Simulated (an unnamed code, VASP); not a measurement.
**Al2O3 (Corundum): VASP beside the unnamed code**

Aim: how closely do two programs agree when they are given the same cell, functional and k mesh? The cell is taken from a series of runs on this material, whose earlier steps may have relaxed, scaled, displaced or heated it; both programs get it as it stands. Other levels of theory on this material are compared in a session of their own.

Main program and level: unnamed code; plane waves, with VASP 6.6.1 beside it; r2SCAN with rVV10 and r2SCAN with D4.

**1. Set-up**

It takes space group R-3c (No. 167, trigonal). Conventional cell: a = 4.752 Å, b = 4.752 Å, c = 12.972 Å, α = 90.00°, β = 90.00°, γ = 120.00°. Nearest to Al lie 6 O at 1.85 to 1.97 Å. Nearest to O lie 4 Al at 1.85 to 1.97 Å. Farther neighbours and most contacts between anions are not listed.

As a file:

```xyz
10
Lattice="2.3761 1.3719 4.3239 -2.3761 1.3719 4.3239 0.0000 -2.7437 4.3239" Properties=species:S:1:pos:R:3 pbc="T T T"
Al    0.0000    0.0000    4.5655
Al    0.0000    0.0000    1.9204
Al    0.0000    0.0000    8.4063
Al    0.0000    0.0000   11.0514
O    -0.9200    1.3719    7.5669
O    -0.7281   -1.4827    7.5669
O     1.6481    0.1108    7.5669
O     0.9200   -1.3719    5.4049
O     0.7281    1.4827    5.4049
O    -1.6481   -0.1108    5.4049
```

**2. VASP: single point, r2SCAN with rVV10**

With cell and atoms fixed, the geometry can't cause a difference; cores, projectors, grids and the points listed under the comparison can.

Lines of VASP's logs that name or quote its potential files are left out.

Input file INCAR:

```
SYSTEM = Al2O3
PREC = Accurate
ENCUT = 580
EDIFF = 1E-06
NELM = 120
ISMEAR = 0
SIGMA = 0.01
LREAL = .FALSE.
ALGO = Normal
METAGGA = R2SCAN
LUSE_VDW = .TRUE.
IVDW_NL = 2
BPARAM = 11.95
CPARAM = 0.0093
LASPH = .TRUE.
NBANDS = 34
LORBIT = 11
LWAVE = .FALSE.
LCHARG = .FALSE.
ISIF = 2
GGA_COMPAT = .FALSE.
EFERMI = MIDGAP
LMIXTAU = .TRUE.
KPAR = 2
```

Input file POSCAR:

```
Al2O3
1.0
    2.3761461920      1.3718686436      4.3239347811
   -2.3761461920      1.3718686436      4.3239347811
    0.0000000000     -2.7437372872      4.3239347811
Al O
4 6
Direct
    0.3519541723      0.3519541723      0.3519541723
    0.1480458277      0.1480458277      0.1480458277
    0.6480458277      0.6480458277      0.6480458277
    0.8519541723      0.8519541723      0.8519541723
    0.5564025971      0.9435974029      0.2500000000
    0.2500000000      0.5564025971      0.9435974029
    0.9435974029      0.2500000000      0.5564025971
    0.4435974029      0.0564025971      0.7500000000
    0.7500000000      0.4435974029      0.0564025971
    0.0564025971      0.7500000000      0.4435974029
```

Input file KPOINTS:

```
Automatic mesh
0
Gamma
6 6 6
0 0 0
```

The projector-augmented-wave data sets are Al and O (PBE family, release 64).

Started as:

```
mpirun -np 2 vasp_std
```

Numbers of over 12 decimals in the logs are rounded to 6 here.

The program printed:

```text
[banner, memory and clock lines left out]
running    2 mpi-ranks, on    1 nodes
 distrk:  each k-point on    1 cores,    2 groups
 distr:  one band on    1 cores,    1 groups

 POSCAR found type information on POSCAR AlO
 POSCAR found :  2 types and      10 ions
|                                                                             |
|               ----> ADVICE to this user running VASP <----                  |
|                                                                             |
|     You have switched on vdW-DFT.                                           |
|     This routine was written and supplied by Jiri Klimes. We recommend      |
|     that you carefully read and cite the following publications:            |
|       J. Klimes, D.R. Bowler, A. Michelides                                 |
|          J. Phys.: Cond Matt. 22 022201 (2010)                              |
|       J. Klimes, D.R. Bowler, A. Michelides                                 |
|          Phys. Rev. B. 83, 195131 (2011)                                    |
|     and references therein.                                                 |
|                                                                             |

|                                                                             |
|               ----> ADVICE to this user running VASP <----                  |
|                                                                             |
|     You enforced a specific xc type in the INCAR file but a different       |
|     [... a line on the potential file left out ...]
|     I HOPE YOU KNOW WHAT YOU ARE DOING!                                     |
|                                                                             |

 LDA part: xc-table for (None), standard interpolation
 POSCAR, INCAR and KPOINTS ok, starting setup
 FFT: planning ... GRIDC
 FFT: planning ... GRID_SOFT
 FFT: planning ... GRID
 WAVECAR not read
 entering main loop
       N       E                     dE             d eps       ncg     rms          rms(c)
Total rVV10 correction in eV:      0.9784653    56.7348997
Total rVV10 correction in eV:      0.9784653    56.7348997
DAV:   1     0.224505794357E+03    0.22451E+03   -0.27893E+04  2176   0.151E+03
DAV:   2    -0.101973162932E+03   -0.32648E+03   -0.31484E+03  2782   0.315E+02
DAV:   3    -0.116366002781E+03   -0.14393E+02   -0.14337E+02  2776   0.670E+01
DAV:   4    -0.116480879056E+03   -0.11488E+00   -0.11481E+00  2680   0.685E+00
DAV:   5    -0.116482290876E+03   -0.14118E-02   -0.14116E-02  2744   0.768E-01    0.176E+01
Total rVV10 correction in eV:      1.0979626    56.7349012
Total rVV10 correction in eV:      1.0979626    56.7349012
DAV:   6    -0.969033062727E+02    0.19579E+02   -0.18319E+01  2650   0.215E+01    0.735E+00
Total rVV10 correction in eV:      1.1467963    56.7349010
Total rVV10 correction in eV:      1.1467963    56.7349010
DAV:   7    -0.940676041670E+02    0.28357E+01   -0.22347E+00  2460   0.110E+01    0.386E+00
Total rVV10 correction in eV:      1.2004134    56.7349010
Total rVV10 correction in eV:      1.2004134    56.7349010
DAV:   8    -0.102141651320E+03   -0.80740E+01   -0.19594E+00  2290   0.890E+00    0.183E+00
Total rVV10 correction in eV:      1.1885968    56.7349010
Total rVV10 correction in eV:      1.1885968    56.7349010
DAV:   9    -0.942798212724E+02    0.78618E+01   -0.14885E+00  2216   0.762E+00    0.609E-01
Total rVV10 correction in eV:      1.1935919    56.7349010
Total rVV10 correction in eV:      1.1935919    56.7349010
DAV:  10    -0.948203033698E+02   -0.54048E+00   -0.11518E-01  2320   0.265E+00    0.523E-01
Total rVV10 correction in eV:      1.1936242    56.7349010
Total rVV10 correction in eV:      1.1936242    56.7349010
DAV:  11    -0.948211107563E+02   -0.80739E-03   -0.76141E-04  2776   0.174E-01    0.547E-01
Total rVV10 correction in eV:      1.1960228    56.7349010
Total rVV10 correction in eV:      1.1960228    56.7349010
DAV:  12    -0.950265775769E+02   -0.20547E+00   -0.27454E-02  2228   0.140E+00    0.576E-01
Total rVV10 correction in eV:      1.1971039    56.7349010
Total rVV10 correction in eV:      1.1971039    56.7349010
DAV:  13    -0.949557866368E+02    0.70791E-01   -0.13780E-02  2224   0.946E-01    0.159E-01
Total rVV10 correction in eV:      1.1985052    56.7349010
Total rVV10 correction in eV:      1.1985052    56.7349010
DAV:  14    -0.950785889898E+02   -0.12280E+00   -0.31662E-02  2208   0.162E+00    0.198E+00
Total rVV10 correction in eV:      1.2002994    56.7349010
Total rVV10 correction in eV:      1.2002994    56.7349010
DAV:  15    -0.950679191042E+02    0.10670E-01   -0.34780E-03  2284   0.486E-01    0.255E+00
Total rVV10 correction in eV:      1.2006372    56.7349010
Total rVV10 correction in eV:      1.2006372    56.7349010
DAV:  16    -0.950732093020E+02   -0.52902E-02   -0.45296E-04  2784   0.204E-01    0.286E+00
Total rVV10 correction in eV:      1.2015380    56.7349010
Total rVV10 correction in eV:      1.2015380    56.7349010
DAV:  17    -0.950779787488E+02   -0.47694E-02   -0.68311E-04  2236   0.243E-01    0.336E+00
Total rVV10 correction in eV:      1.2023872    56.7349010
Total rVV10 correction in eV:      1.2023872    56.7349010
DAV:  18    -0.950794329119E+02   -0.14542E-02   -0.54272E-04  2254   0.191E-01    0.290E+00
Total rVV10 correction in eV:      1.2017066    56.7349010
Total rVV10 correction in eV:      1.2017066    56.7349010
DAV:  19    -0.950823532067E+02   -0.29203E-02   -0.17856E-03  2208   0.389E-01    0.117E+00
Total rVV10 correction in eV:      1.2016776    56.7349010
Total rVV10 correction in eV:      1.2016776    56.7349010
DAV:  20    -0.950827688873E+02   -0.41568E-03   -0.91020E-05  2528   0.824E-02    0.777E-01
Total rVV10 correction in eV:      1.2014777    56.7349010
Total rVV10 correction in eV:      1.2014777    56.7349010
DAV:  21    -0.950829629839E+02   -0.19410E-03   -0.58168E-05  2422   0.529E-02    0.254E-01
Total rVV10 correction in eV:      1.2014360    56.7349010
Total rVV10 correction in eV:      1.2014360    56.7349010
DAV:  22    -0.950830958545E+02   -0.13287E-03   -0.41181E-05  2366   0.486E-02    0.472E-02
Total rVV10 correction in eV:      1.2014232    56.7349010
Total rVV10 correction in eV:      1.2014232    56.7349010
DAV:  23    -0.950831064656E+02   -0.10611E-04   -0.49039E-06  2324   0.198E-02    0.375E-03
Total rVV10 correction in eV:      1.2014556    56.7349010
Total rVV10 correction in eV:      1.2014556    56.7349010
DAV:  24    -0.950831103801E+02   -0.39145E-05   -0.45141E-06  2444   0.184E-02    0.103E-02
Total rVV10 correction in eV:      1.2014608    56.7349010
Total rVV10 correction in eV:      1.2014608    56.7349010
DAV:  25    -0.950831080595E+02    0.23206E-05   -0.12420E-06  1524   0.103E-02    0.200E-03
Total rVV10 correction in eV:      1.2014654    56.7349010
Total rVV10 correction in eV:      1.2014654    56.7349010
DAV:  26    -0.950831082026E+02   -0.14310E-06   -0.39555E-07  1410   0.520E-03
Total rVV10 correction in eV:      1.2014642    56.7349010
Total rVV10 correction in eV:      1.2014642    56.7349010
Total rVV10 correction in eV:      1.2014655    56.7349010
Total rVV10 correction in eV:      1.2014655    56.7349010
   1 F= -.95083108E+02 E0= -.95083108E+02  d E =0.000000E+00
```

OUTCAR, selected parts (step 2):

```text
ion  position               nearest neighbor table
   1  0.352  0.352  0.352-  10 1.85   8 1.85   9 1.85   5 1.97   7 1.97   6 1.97   2 2.65   3 2.79
                             3 2.79   3 2.79   2 3.22   2 3.22   2 3.22
   2  0.148  0.148  0.148-   9 1.85   8 1.85  10 1.85   5 1.97   7 1.97   6 1.97   1 2.65   4 2.79
                             4 2.79   4 2.79   1 3.22   1 3.22   1 3.22
   3  0.648  0.648  0.648-   7 1.85   5 1.85   6 1.85   8 1.97   9 1.97  10 1.97   4 2.65   1 2.79
                             1 2.79   1 2.79   4 3.22   4 3.22   4 3.22
   4  0.852  0.852  0.852-   6 1.85   5 1.85   7 1.85   8 1.97   9 1.97  10 1.97   3 2.65   2 2.79
                             2 2.79   2 2.79   3 3.22   3 3.22   3 3.22
   5  0.556  0.944  0.250-   3 1.85   4 1.85   1 1.97   2 1.97
   6  0.250  0.556  0.944-   4 1.85   3 1.85   1 1.97   2 1.97
   7  0.944  0.250  0.556-   3 1.85   4 1.85   1 1.97   2 1.97
   8  0.444  0.056  0.750-   1 1.85   2 1.85   3 1.97   4 1.97
   9  0.750  0.444  0.056-   2 1.85   1 1.85   3 1.97   4 1.97
  10  0.056  0.750  0.444-   1 1.85   2 1.85   3 1.97   4 1.97

  LATTYP: Found a trigonal (rhomboedric) cell.
 ALAT       =     5.1209868475
 COS(alpha) =     0.5694049937

 Subroutine GETGRP returns: Found 12 space group operations
 (whereof  6 operations were pure point group operations)

The static configuration has the point symmetry S_6 .
 The point group associated with its full space group is D_3d.

 Found     32 irreducible k-points:

   k-points           NKPTS =     32   k-points in BZ     NKDIM =     32   number of bands    NBANDS=     34

   dimension x,y,z NGX =    40 NGY =   40 NGZ =   40
   dimension x,y,z NGXF=    80 NGYF=   80 NGZF=   80

   ENCUT  =  580.0 eV  42.63 Ry    6.53 a.u.  10.06 10.06 10.06*2*pi/ulx,y,z

   NELECT =      48.0000    total number of electrons

 k-points in reciprocal lattice and weights: Automatic mesh
   0.00000000  0.00000000  0.00000000       0.005
   0.16666667  0.00000000  0.00000000       0.028
   0.33333333  0.00000000  0.00000000       0.028
   0.50000000  0.00000000 -0.00000000       0.014
   0.16666667  0.16666667  0.00000000       0.028
   0.33333333  0.16666667  0.00000000       0.056
   0.50000000  0.16666667  0.00000000       0.056
  -0.33333333  0.16666667 -0.00000000       0.056
  -0.16666667  0.16666667  0.00000000       0.028
[...]
-0.33333333  0.50000000  0.33333333       0.028
   0.50000000  0.50000000  0.50000000       0.005

 average (electrostatic) potential at core
       1 -74.3388       2 -74.3388       3 -74.3388       4 -74.3388       5 -70.7470
       6 -70.7470       7 -70.7470       8 -70.7470       9 -70.7470      10 -70.7470

 E-fermi :   9.3671

 k-point     1 :       0.0000    0.0000    0.0000
  band No.  band energies     occupation
    ...
     20       5.2537      2.00000
     21       5.2537      2.00000
     22       5.7320      2.00000
     23       5.7320      2.00000
     24       5.7860      2.00000
     25      12.9482      0.00000
     26      15.8888      0.00000
     27      17.7745      0.00000
     28      18.3843      0.00000
     29      18.3843      0.00000
    ...

 k-point     2 :       0.1667    0.0000    0.0000
  band No.  band energies     occupation
    ...
     20       4.8903      2.00000
     21       5.0628      2.00000
     22       5.4220      2.00000
     23       5.6887      2.00000
     24       5.7270      2.00000
     25      13.5777      0.00000
     26      16.4125      0.00000
     27      17.2550      0.00000
     28      17.9544      0.00000
     29      18.1157      0.00000
    ...

 k-point     3 :       0.3333    0.0000    0.0000
  band No.  band energies     occupation
    ...
     20       4.3712      2.00000
     21       4.8977      2.00000
     22       5.2069      2.00000
     23       5.5345      2.00000
     24       5.5829      2.00000
     25      14.9183      0.00000
     26      16.6647      0.00000
     27      16.9291      0.00000
     28      17.3823      0.00000
     29      17.6919      0.00000
    ...

  Total       -0.3438822     -0.3438822     -0.3957519     -0.0000000     -0.0000000      0.0000000
  in kB       -6.5148460     -6.5148460     -7.4975189     -0.0000000     -0.0000000      0.0000000
  external PRESSURE =      -6.8424037 kB  Pullay stress =       0.0000000 kB

  energy-cutoff  :      580.00
  volume of cell :       84.57
      direct lattice vectors                 reciprocal lattice vectors
     2.376146192  1.371868644  4.323934781     0.210424763  0.121488794  0.077090278
    -2.376146192  1.371868644  4.323934781    -0.210424763  0.121488794  0.077090278
     0.000000000 -2.743737287  4.323934781     0.000000000 -0.242977587  0.077090278

 POSITION                                       TOTAL-FORCE (eV/Angst)
 -----------------------------------------------------------------------------------
      0.00000      0.00000      4.56548        -0.000000      0.000000     -0.018805
      0.00000      0.00000      1.92042        -0.000000      0.000000      0.018805
      0.00000      0.00000      8.40632        -0.000000      0.000000      0.018805
      0.00000      0.00000     11.05138        -0.000000      0.000000     -0.018805
     -0.92003      1.37187      7.56689        -0.014463      0.000000     -0.000000
     -0.72806     -1.48270      7.56689         0.007231     -0.012525     -0.000000
      1.64809      0.11084      7.56689         0.007231      0.012525     -0.000000
      0.92003     -1.37187      5.40492         0.014463      0.000000     -0.000000
      0.72806      1.48270      5.40492        -0.007231      0.012525     -0.000000
     -1.64809     -0.11084      5.40492        -0.007231     -0.012525     -0.000000
 -----------------------------------------------------------------------------------
    total drift:                                0.000000     -0.000000      0.000000

  FREE ENERGIE OF THE ION-ELECTRON SYSTEM (eV)
  ---------------------------------------------------
  free  energy   TOTEN  =       -95.0831082026 eV

  energy  without entropy=      -95.0831082026  energy(sigma->0) =      -95.08310820

 total charge
# of ion       s       p       d       tot
------------------------------------------
    1        0.305   0.406   0.000   0.711
    2        0.305   0.406   0.000   0.711
    3        0.305   0.406   0.000   0.711
    4        0.305   0.406   0.000   0.711
    5        1.549   3.677   0.000   5.226
    6        1.549   3.677   0.000   5.226
    7        1.549   3.677   0.000   5.226
    8        1.549   3.677   0.000   5.226
    9        1.549   3.677   0.000   5.226
   10        1.549   3.677   0.000   5.226
--------------------------------------------------
tot         10.514  23.682   0.000  34.196

[... 3 further parts left out ...]
```

The run ends at a pressure of -0.68 GPa, with forces up to 0.019 eV/Å.

(Part 1 of 2 ends here.)

[Lines on the potential files, build, host, timing and source positions are cut from VASP's logs without a mark.]

[Logs are printed without paths, hosts, clocks, repeated set-up lines and the standing remarks that a program may print on its own settings, such as how far it seeks lower states.]

[Hosts, paths, dates, database ids (printed as entryN), source tags and the programs' standing remarks are cut or masked in the printed files.]

[VASP runs that did not converge can be left out without a line of their own.]
